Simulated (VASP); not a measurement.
## LiCl: pressure against volume scale, fitted and tested on a withheld row

The database entry behind the starting cell differs from later determinations by our own check (0.1 to 0.3 % short, probably kX units), so it need not match the best structure at ambient conditions.

System: LiCl, 1 Li and 1 Cl in the cell, space group Fm-3m. From the study “LiCl: structure and properties in VASP”.

Method: LDA; plane waves and PAW (Li_sv, Cl) (VASP 6.6.1). Settings shared by all rows: PAW datasets (Li_sv, Cl), PAW release LDA 64, 8×8×8 k-mesh, ENCUT 650 eV, ISMEAR 0, SIGMA 0.05 eV. Semilocal functionals usually underestimate gaps. No search among competing phases was made, and a listed structure need not be the one stable at ambient conditions. All values are for a static lattice at zero temperature.

Results; the value marked ? is withheld:

| volume scale | pressure (GPa) |
| --- | --- |
| 0.94 | 2.892 |
| 0.96 | 1.816 |
| 0.98 | ? |
| 1 | -0.017 |
| 1.02 | -0.795 |
| 1.04 | -1.495 |
| 1.06 | -2.122 |

**Question.** What pressure should the row at volume scale = 0.98 hold? Fit a suitable law to the other rows.

**Law.** The bulk modulus is B = −dP/d ln V, and it changes with volume, so the pressure is fitted as a parabola in u = ln(V/1). In symbols, P = c0 + c1 u + c2 u², with pressure in GPa.

**Fit.** Least squares on 6 rows gives c0 = -0.015541, c1 = -41.343 and c2 = 90.1645.

| volume scale | u | computed | fit | computed − fit |
| --- | --- | --- | --- | --- |
| 0.94 | -0.061875 | 2.892 | 2.8878 | 0.0042 |
| 0.96 | -0.040822 | 1.816 | 1.8224 | -0.0064 |
| 1 | 0 | -0.017 | -0.0155 | -0.0015 |
| 1.02 | 0.019803 | -0.795 | -0.7989 | 0.0039 |
| 1.04 | 0.039221 | -1.495 | -1.4983 | 0.0033 |
| 1.06 | 0.058269 | -2.122 | -2.1184 | -0.0036 |

At V = 1, where u = 0, the slope gives B = −dP/d ln V = 41.3 GPa. The fit crosses zero pressure at u = -3.8e-4, V = 0.9996.

**Prediction.** At volume scale = 0.98, u = -0.020203, so the law predicts 0.8565 GPa. The computed value is 0.851 GPa, 0.0055 below the prediction (0.6 % of it). The row lies between fitted rows, so this is an interpolation. The miss is 1.3 times the rms residual of the fit, 0.0041.

Measured cost of this study's runs, whether or not they are used above (VASP, SCF, LDA, LiCl, 2 atoms, k-mesh 8×8×8, cutoff 650 eV): 5 runs, 6.2 to 9.8 s each, on 2 MPI ranks of Intel Xeon Platinum 8488C (Sapphire Rapids), shared host.

[Hosts, paths, dates, database ids (printed as entryN), source tags and the programs' standing remarks are cut or masked in the printed files.]

[A measured line is paired with the nearest computed mode of its activity, which favours agreement.]

[In band tables of VASP the shares of atoms and orbitals are scaled to a sum of 1 inside the atoms' spheres.]
